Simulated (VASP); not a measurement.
LaAgSO, 8 atoms in the cell. Symmetry: P4/nmm, No. 129, tetragonal system. The conventional cell has a = 4.050 Å, b = 4.050 Å, c = 9.039 Å, α = 90.00°, β = 90.00°, γ = 90.00°. Ag (site symmetry -4m2) has 4 S at 2.67 Å and 4 Ag at 2.86 Å as nearest neighbours. O (site symmetry -4m2) is surrounded by 4 La at 2.37 Å. S (site symmetry 4mm) is surrounded by 4 Ag at 2.67 Å. Around La (site symmetry 4mm) lie 4 O at 2.37 Å. 

```yaml
Program: VASP 6.6.1
Task: single point
Functional: PBE
Potentials_or_basis: VASP PAW PBE potentials, release 64 (Ag, O, S, La)
Cutoff: 520 eV
k_mesh: 5 × 5 × 3
Occupations: fermi-dirac, width 0.03 eV
Spin: no spin polarisation
Dipole_correction: no
Further_INCAR_settings: ALGO = Normal; EDIFF = 1e-06; NBANDS = 44
```

Potentials or basis: VASP PAW PBE potentials, release 64 (Ag, O, S, La).

Run with:

```console
$ cat potpaw_PBE.64/Ag/POTCAR potpaw_PBE.64/O/POTCAR potpaw_PBE.64/S/POTCAR potpaw_PBE.64/La/POTCAR > POTCAR
$ mpirun -np 1 vasp_std > vasp.out
```

Hardware: 1 thread of Intel(R) Xeon(R) 6975P-C (Granite Rapids) (shared host).

Estimate the wall time of this run.

Wall time 51 s on 1 thread of Intel(R) Xeon(R) 6975P-C (Granite Rapids) (shared host), peak memory 0.29 GiB. Counts: scf iterations 16, k points 12.
